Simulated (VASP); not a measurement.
**A slab model of the (0 0 1) face of HfZrC2**

How does the (0 0 1) face of HfZrC2 behave as a surface? The start is a computed cell from the Materials Project.

Program: VASP 6.6.1. Level of theory: PBE; plane waves and PAW (Hf, C, Zr_sv). Results are calculated unless marked as measured.

## 1. Starting point

The cell holds 10 atoms: 3 Hf, 5 C and 2 Zr. Its edges and angles: a = 3.306 Å, b = 3.306 Å, c = 24.336 Å, α = 90.0°, β = 90.0°, γ = 90.0°. It derives from HfZrC2. The (0 0 1) slab of HfZrC2, cut from the database cell. Vacuum lies along c.

## 2. Surface relaxation

The free atoms relax, while those held by selective dynamics keep their cut positions.

Input file INCAR:

```
SYSTEM = Hf3Zr2C5
PREC = Normal
ENCUT = 400
EDIFF = 1E-05
NELM = 120
ISMEAR = 0
SIGMA = 0.1
LREAL = .FALSE.
ALGO = Fast
GGA = PE
NBANDS = 38
LORBIT = 11
LWAVE = .FALSE.
LCHARG = .FALSE.
KPAR = 2
IBRION = 2
NSW = 40
ISIF = 2
EDIFFG = -0.03
POTIM = 0.4
MAXMIX = 40
IDIPOL = 3
LDIPOL = .TRUE.
DIPOL = 0.5 0.5 0.5
```

Input file POSCAR:

```
Hf3Zr2C5
1.0
    3.3062983200      0.0000000000      0.0000000000
    0.0000000000      3.3062983200      0.0000000000
    0.0000000000      0.0000000000     24.3357856000
Hf C Zr
3 5 2
Selective dynamics
Direct
    0.0000000000      0.0000000000      0.3081881200  F F F
    0.0000000000      0.0000000000      0.5000000000  T T T
    0.0000000000      0.0000000000      0.6918118800  T T T
    0.5000000000      0.5000000000      0.3081881200  F F F
    0.0000000000      0.0000000000      0.4040940600  F F F
    0.5000000000      0.5000000000      0.5000000000  T T T
    0.0000000000      0.0000000000      0.5959059400  T T T
    0.5000000000      0.5000000000      0.6918118800  T T T
    0.5000000000      0.5000000000      0.4040940600  F F F
    0.5000000000      0.5000000000      0.5959059400  T T T
```

Input file KPOINTS:

```
Automatic mesh
0
Gamma
6 6 1
0 0 0
```

PAW data sets: Hf, C and Zr_sv (PBE family, release 64).

Run with:

```sh
$ mpirun -np 2 vasp_std
```

The log of the run:

```text
[banner, memory and clock lines left out]
running    2 mpi-ranks, on    1 nodes
 distrk:  each k-point on    1 cores,    2 groups
 distr:  one band on    1 cores,    1 groups

 POSCAR found type information on POSCAR HfC Zr
 POSCAR found :  3 types and      10 ions
 LDA part: xc-table for (Slater+PW92), standard interpolation
 POSCAR, INCAR and KPOINTS ok, starting setup
 FFT: planning ... GRIDC
 FFT: planning ... GRID_SOFT
 FFT: planning ... GRID
 WAVECAR not read
 entering main loop
       N       E                     dE             d eps       ncg     rms          rms(c)
DAV:   1     0.337521061778E+03    0.33752E+03   -0.23446E+04   864   0.104E+03
DAV:   2    -0.759836815240E+02   -0.41350E+03   -0.40365E+03  1008   0.287E+02
DAV:   3    -0.115901452414E+03   -0.39918E+02   -0.39127E+02  1192   0.776E+01
DAV:   4    -0.118831515377E+03   -0.29301E+01   -0.29245E+01  1288   0.191E+01
DAV:   5    -0.118998314354E+03   -0.16680E+00   -0.16679E+00  1194   0.300E+00    0.424E+01
RMM:   6    -0.993008976262E+02    0.19697E+02   -0.84087E+01   807   0.281E+01    0.209E+01
RMM:   7    -0.999909939078E+02   -0.69010E+00   -0.17013E+01   973   0.131E+01    0.674E+00
RMM:   8    -0.998827929059E+02    0.10820E+00   -0.26149E+00   941   0.547E+00    0.283E+00
RMM:   9    -0.995836307416E+02    0.29916E+00   -0.66512E-01   947   0.271E+00    0.109E+00
RMM:  10    -0.996001000083E+02   -0.16469E-01   -0.36402E-01  1074   0.169E+00    0.760E-01
RMM:  11    -0.996261077080E+02   -0.26008E-01   -0.92572E-02  1050   0.921E-01    0.700E-01
RMM:  12    -0.995982717481E+02    0.27836E-01   -0.41855E-02  1006   0.638E-01    0.346E-01
RMM:  13    -0.995982107272E+02    0.61021E-04   -0.18777E-02  1053   0.494E-01    0.168E-01
RMM:  14    -0.995990415375E+02   -0.83081E-03   -0.88430E-03  1067   0.284E-01    0.942E-02
RMM:  15    -0.995995303921E+02   -0.48885E-03   -0.31425E-03  1121   0.176E-01    0.373E-02
RMM:  16    -0.995998719571E+02   -0.34156E-03   -0.19156E-03  1085   0.118E-01    0.252E-02
RMM:  17    -0.996001424544E+02   -0.27050E-03   -0.73439E-04   951   0.747E-02    0.151E-02
RMM:  18    -0.996002587066E+02   -0.11625E-03   -0.37456E-04   885   0.521E-02    0.977E-03
RMM:  19    -0.996004652664E+02   -0.20656E-03   -0.21518E-04   853   0.369E-02    0.104E-02
RMM:  20    -0.996006345699E+02   -0.16930E-03   -0.85027E-05   753   0.254E-02    0.471E-03
RMM:  21    -0.996008291335E+02   -0.19456E-03   -0.50697E-05   698   0.199E-02    0.275E-03
RMM:  22    -0.996009278886E+02   -0.98755E-04   -0.35672E-05   598   0.159E-02    0.168E-03
RMM:  23    -0.996009597443E+02   -0.31856E-04   -0.20680E-05   549   0.135E-02    0.107E-03
RMM:  24    -0.996009649852E+02   -0.52409E-05   -0.10568E-05   490   0.119E-02
   1 F= -.99600965E+02 E0= -.99596207E+02  d E =-.996010E+02
 curvature:   0.00 expect dE= 0.000E+00 dE for cont linesearch  0.000E+00
 trial: gam= 0.00000 g(F)=  0.119E+00 g(S)=  0.000E+00 ort = 0.000E+00 (trialstep = 0.100E+01)
 search vector abs. value=  0.119E+00
 bond charge predicted
       N       E                     dE             d eps       ncg     rms          rms(c)
DAV:   1    -0.996801806025E+02   -0.79221E-01   -0.63658E+00   874   0.109E+01    0.103E+00
RMM:   2    -0.996709083120E+02    0.92723E-02   -0.86957E-02   799   0.110E+00    0.499E-01
RMM:   3    -0.996731466438E+02   -0.22383E-02   -0.22413E-02   905   0.479E-01    0.242E-01
RMM:   4    -0.996725029560E+02    0.64369E-03   -0.66029E-03   940   0.266E-01    0.599E-02
RMM:   5    -0.996726839840E+02   -0.18103E-03   -0.12761E-03  1019   0.123E-01    0.348E-02
RMM:   6    -0.996727125149E+02   -0.28531E-04   -0.37215E-04  1011   0.605E-02    0.136E-02
RMM:   7    -0.996727535445E+02   -0.41030E-04   -0.10070E-04   848   0.311E-02    0.650E-03
RMM:   8    -0.996727686731E+02   -0.15129E-04   -0.38480E-05   653   0.186E-02    0.410E-03
RMM:   9    -0.996727729396E+02   -0.42665E-05   -0.14186E-05   539   0.143E-02
   2 F= -.99672773E+02 E0= -.99667982E+02  d E =-.718080E-01
[...]
3 F= -.99674715E+02 E0= -.99669713E+02  d E =-.737503E-01
[...]
4 F= -.99675170E+02 E0= -.99670232E+02  d E =-.454304E-03
[...]
5 F= -.99675313E+02 E0= -.99670426E+02  d E =-.597280E-03
[...]
6 F= -.99675531E+02 E0= -.99670645E+02  d E =-.218343E-03
[...]
7 F= -.99675671E+02 E0= -.99670791E+02  d E =-.358161E-03
 curvature:  -2.03 expect dE=-0.233E-03 dE for cont linesearch -0.573E-06
 trial: gam= 0.51043 g(F)=  0.115E-03 g(S)=  0.000E+00 ort = 0.913E-05 (trialstep = 0.157E+01)
 search vector abs. value=  0.201E-03
 bond charge predicted
       N       E                     dE             d eps       ncg     rms          rms(c)
DAV:   1    -0.996758327509E+02   -0.16509E-03   -0.39042E-02   844   0.958E-01    0.363E-02
RMM:   2    -0.996758374569E+02   -0.47059E-05   -0.35477E-04   767   0.945E-02    0.155E-02
RMM:   3    -0.996758381636E+02   -0.70674E-06   -0.84459E-05   800   0.357E-02
   8 F= -.99675838E+02 E0= -.99670983E+02  d E =-.167461E-03
 ZBRENT: can't locate minimum, use default step
 trial-energy change:   -0.000167  1 .order   -0.000165   -0.000187   -0.000142
 step:   6.2854(harm=  6.4681)  dis= 0.00000  next Energy=   -99.676056 (dE=-0.386E-03)
 reached required accuracy - stopping structural energy minimisation
```

Wall time 79 s (2 MPI ranks of Intel Xeon Platinum 8259CL at 2.50GHz (Skylake/Cascade Lake), shared host); peak memory 0.43 GiB.

The logs omit lines about the potential files and the build; timing stands in the text.

OUTCAR, selected parts (step 2):

```text
ion  position               nearest neighbor table
   1  0.000  0.000  0.308-   5 2.33   4 2.34   4 2.34   4 2.34   4 2.34   9 3.30   9 3.30   9 3.30
                             9 3.30
   2  0.000  0.000  0.500-   5 2.33   7 2.33   6 2.34   6 2.34   6 2.34   6 2.34   9 3.30  10 3.30
                            10 3.30   9 3.30  10 3.30   9 3.30   9 3.30  10 3.30
   3  0.000  0.000  0.692-   7 2.33   8 2.34   8 2.34   8 2.34   8 2.34  10 3.30  10 3.30  10 3.30
                            10 3.30
   4  0.500  0.500  0.308-   9 2.33   1 2.34   1 2.34   1 2.34   1 2.34
   5  0.000  0.000  0.404-   1 2.33   2 2.33   9 2.34   9 2.34   9 2.34   9 2.34
   6  0.500  0.500  0.500-   9 2.33  10 2.33   2 2.34   2 2.34   2 2.34   2 2.34
   7  0.000  0.000  0.596-   2 2.33   3 2.33  10 2.34  10 2.34  10 2.34  10 2.34
   8  0.500  0.500  0.692-  10 2.33   3 2.34   3 2.34   3 2.34   3 2.34
   9  0.500  0.500  0.404-   4 2.33   6 2.33   5 2.34   5 2.34   5 2.34   5 2.34   2 3.30   2 3.30
                             1 3.30   2 3.30   1 3.30   1 3.30   2 3.30   1 3.30
  10  0.500  0.500  0.596-   6 2.33   8 2.33   7 2.34   7 2.34   7 2.34   7 2.34   3 3.30   3 3.30
                             2 3.30   3 3.30   2 3.30   2 3.30   3 3.30   2 3.30

  LATTYP: Found a simple tetragonal cell.
 ALAT       =     3.3062983200
 C/A-ratio  =     7.3604324972

 Subroutine GETGRP returns: Found 16 space group operations
 (whereof 16 operations were pure point group operations)

The static configuration has the point symmetry D_4h.

 Found     10 irreducible k-points:

   k-points           NKPTS =     10   k-points in BZ     NKDIM =     10   number of bands    NBANDS=     38

   dimension x,y,z NGX =    16 NGY =   16 NGZ =  120
   dimension x,y,z NGXF=    32 NGYF=   32 NGZF=  240

   ENCUT  =  400.0 eV  29.40 Ry    5.42 a.u.   5.39  5.39 39.69*2*pi/ulx,y,z

   NELECT =      56.0000    total number of electrons

 k-points in reciprocal lattice and weights: Automatic mesh
   0.00000000  0.00000000  0.00000000       0.028
   0.16666667  0.00000000  0.00000000       0.111
   0.33333333  0.00000000  0.00000000       0.111
   0.50000000  0.00000000  0.00000000       0.056
   0.16666667  0.16666667  0.00000000       0.111
   0.33333333  0.16666667  0.00000000       0.222
   0.50000000  0.16666667  0.00000000       0.111
   0.33333333  0.33333333  0.00000000       0.111
   0.50000000  0.33333333  0.00000000       0.111
   0.50000000  0.50000000  0.00000000       0.028

 dipolmoment           0.000000      0.000000      0.024341 electrons x Angstroem

 average (electrostatic) potential at core
       1 -39.2211       2 -38.7759       3 -38.8672       4 -51.8706       5 -52.0380
       6 -51.9700       7 -51.9505       8 -51.7150       9 -81.2562      10 -81.1982

 E-fermi :   1.5028

 k-point     1 :       0.0000    0.0000    0.0000
  band No.  band energies     occupation
    ...
     21       1.3512      1.96795
     22       1.3537      1.96499
     23       1.3537      1.96499
     24       1.3883      1.89464
     25       1.3883      1.89464
     26       1.6134      0.11775
     27       1.6134      0.11775
     28       2.0591      0.00000
     29       2.0591      0.00000
     30       2.0982      0.00000
    ...

 k-point     2 :       0.1667    0.0000    0.0000
  band No.  band energies     occupation
    ...
     24       0.6107      2.00000
     25       0.6400      2.00000
     26       0.7176      2.00000
     27       1.0774      2.00000
     28       1.3219      1.98951
     29       2.3489      0.00000
     30       2.5483      0.00000
     31       3.0524      0.00000
     32       3.1833      0.00000
     33       3.5750      0.00000
    ...

 k-point     3 :       0.3333    0.0000    0.0000
  band No.  band energies     occupation
    ...
     24      -0.6602      2.00000
     25      -0.2652      2.00000
     26      -0.1977      2.00000
     27       0.0131      2.00000
     28       0.0154      2.00000
     29       3.5732      0.00000
     30       3.9329      0.00000
     31       4.2274      0.00000
     32       4.3852      0.00000
     33       4.5472      0.00000
    ...

  Total       -5.8389923     -5.8389923     -2.6399012      0.0000000     -0.0000000      0.0000000
  in kB      -35.1656816    -35.1656816    -15.8989637      0.0000000     -0.0000000      0.0000000
  external PRESSURE =     -28.7434423 kB  Pullay stress =       0.0000000 kB

  energy-cutoff  :      400.00
  volume of cell :      266.03
      direct lattice vectors                 reciprocal lattice vectors
     3.306298320  0.000000000  0.000000000     0.302453047  0.000000000  0.000000000
     0.000000000  3.306298320  0.000000000     0.000000000  0.302453047  0.000000000
     0.000000000  0.000000000 24.335785600     0.000000000  0.000000000  0.041091749

 POSITION                                       TOTAL-FORCE (eV/Angst)
 -----------------------------------------------------------------------------------
      0.00000      0.00000      7.50000         0.000000      0.000000      1.386519
      0.00000      0.00000     12.16986         0.000000      0.000000     -0.025348
      0.00000      0.00000     16.75959         0.000000      0.000000     -0.011689
      1.65315      1.65315      7.50000        -0.000000      0.000000     -0.740463
      0.00000      0.00000      9.83395         0.000000      0.000000     -0.670345
      1.65315      1.65315     12.17246         0.000000      0.000000     -0.024459
      0.00000      0.00000     14.52578         0.000000      0.000000     -0.014529
      1.65315      1.65315     16.85794         0.000000      0.000000     -0.010238
      1.65315      1.65315      9.83395        -0.000000     -0.000000      0.111988
      1.65315      1.65315     14.49374        -0.000000      0.000000     -0.001437
 -----------------------------------------------------------------------------------
    total drift:                                0.000000      0.000000      0.019327

  FREE ENERGIE OF THE ION-ELECTRON SYSTEM (eV)
  ---------------------------------------------------
  free  energy   TOTEN  =       -99.6758381636 eV

  energy  without entropy=      -99.6661275111  energy(sigma->0) =      -99.67098284

 reached required accuracy - stopping structural energy minimisation

 vacuum level on the upper side and lower side of the slab         5.692         5.299

 total charge
# of ion       s       p       d       tot
------------------------------------------
    1        0.477   0.627   2.097   3.201
    2        0.488   0.737   2.235   3.459
    3        0.488   0.649   2.159   3.296
    4        0.881   1.447   0.000   2.328
    5        0.882   1.498   0.000   2.380
    6        0.879   1.504   0.000   2.382
    7        0.883   1.513   0.000   2.396
    8        0.883   1.439   0.000   2.321
    9        2.179   6.048   1.629   9.855
   10        2.179   6.049   1.636   9.864
--------------------------------------------------
tot         10.218  21.511   9.755  41.484

[... 3 further parts left out ...]
```

The data set Hf keeps the semicore shell frozen, which is cheaper and a little less accurate. The run keeps the 8 symmetry operations of its start, so it cannot find a distortion of lower symmetry.

Relaxation path:

```
step  energy less that of the first step (eV)  largest force (eV/Å)
   1                                   0.0000                1.4128
   2                                  -0.0718                0.2987
   3                                  -0.0738                0.0691
   4                                  -0.0742                0.0400
   5                                  -0.0743                0.0595
   6                                  -0.0746                0.0311
   7                                  -0.0747                0.0336
   8                                  -0.0749                0.0253
```

The atoms that moved most (Å):

| atom | dx | dy | dz | length |
| --- | --- | --- | --- | --- |
| Hf3 | 0.000 | 0.000 | -0.076 | 0.076 |
| C7 | 0.000 | 0.000 | 0.024 | 0.024 |
| C8 | 0.000 | 0.000 | 0.022 | 0.022 |
| Zr10 | 0.000 | 0.000 | -0.008 | 0.008 |

The relaxed structure:

```xyz
10
Lattice="3.3063 0.0000 0.0000 0.0000 3.3063 0.0000 0.0000 0.0000 24.3358" Properties=species:S:1:pos:R:3
Hf    0.0000    0.0000    7.5000
Hf    0.0000    0.0000   12.1699
Hf    0.0000    0.0000   16.7596
C     1.6531    1.6531    7.5000
C     0.0000    0.0000    9.8339
C     1.6531    1.6531   12.1725
C     0.0000    0.0000   14.5258
C     1.6531    1.6531   16.8579
Zr    1.6531    1.6531    9.8339
Zr    1.6531    1.6531   14.4937
```

Numbers from this step:

```yaml
electronic_cycles: 57
electrons: 56
free_energy_toten: -99.6758 eV
energy_at_zero_smearing: -99.6710 eV
fermi_energy: 1.503 eV
labelled_metallic_from_the_levels_on_this_mesh: yes
dipole_moment: 0, 0, 0.02434 e·Å
```

The run ended after 8 ionic steps, 0.075 eV below its first step, once the forces on the free atoms met EDIFFG = -0.03.

Only the dipole across the slab is computed (IDIPOL = 3); zeros along the plane are no results.

VASP counts the dipole in electrons times Å, so a positive number points the physical dipole along −c.

[end of part 1 of 4]

[Lines on the potential files, build, host, timing and source positions are cut from VASP's logs without a mark.]

[Logs are printed without paths, hosts, clocks, repeated set-up lines and the standing remarks that a program may print on its own settings, such as how far it seeks lower states.]

[Hosts, paths, dates, database ids (printed as entryN), source tags and the programs' standing remarks are cut or masked in the printed files.]

[In band tables of VASP the shares of atoms and orbitals are scaled to a sum of 1 inside the atoms' spheres.]

[Runs that stopped without an error message from VASP are left out.]
